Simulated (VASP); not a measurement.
Here is a VASP 6.6.1 calculation.

Contents of INCAR:

```
ALGO = Normal ; EDIFF = 1E-7
ENCUT = 520 ; GGA = PS
ISIF = 2 ; ISMEAR = -1
ISPIN = 2 ; IVDW = 12
LASPH = True ; LCHARG = False
LMAXMIX = 4 ; LORBIT = 11
LREAL = False ; LWAVE = False
MAGMOM = 0.5 0 ; NBANDS = 18
NELM = 150 ; PREC = Accurate
SIGMA = 0.1
```

KPOINTS

```
k-points
0
Gamma
  10 10 10
```

POSCAR

```
HfB
1.0
    0.0000000000      2.3779288451      2.3779288451
    2.3779288451      0.0000000000      2.3779288451
    2.3779288451      2.3779288451      0.0000000000
Hf B
1 1
Direct
    0.5000000000      0.5000000000      0.5000000000
    0.0000000000      0.0000000000      0.0000000000
```

Potentials or basis: VASP PAW PBE potentials, release 64 (Hf_pv, B).

Launch:

```bash
$ cat potpaw_PBE.64/Hf_pv/POTCAR potpaw_PBE.64/B/POTCAR > POTCAR
$ mpirun -np 1 vasp_std > vasp.out
```

Predict the pressure.

-0.2 GPa.

Predict the net moment.

0.00 μB per cell.

Predict the band gap on the k mesh.

none (metal or under the smearing width).

What does it give for the dispersion energy per atom?

-0.374 eV.

Caveat: three body term missing; the PAW data sets were made with another functional, which shifts forces and pressure a little; pairwise dispersion overbinds metals, which lowers pressure and volume. Spin-orbit coupling is left out, which matters for the levels of Hf.

The PBEsol+D3(BJ) single point behind this (2 atoms in its input) took 48 s on one MPI rank of AMD EPYC 7R13 (Zen 3). The host was shared with other jobs, which can slow a run.
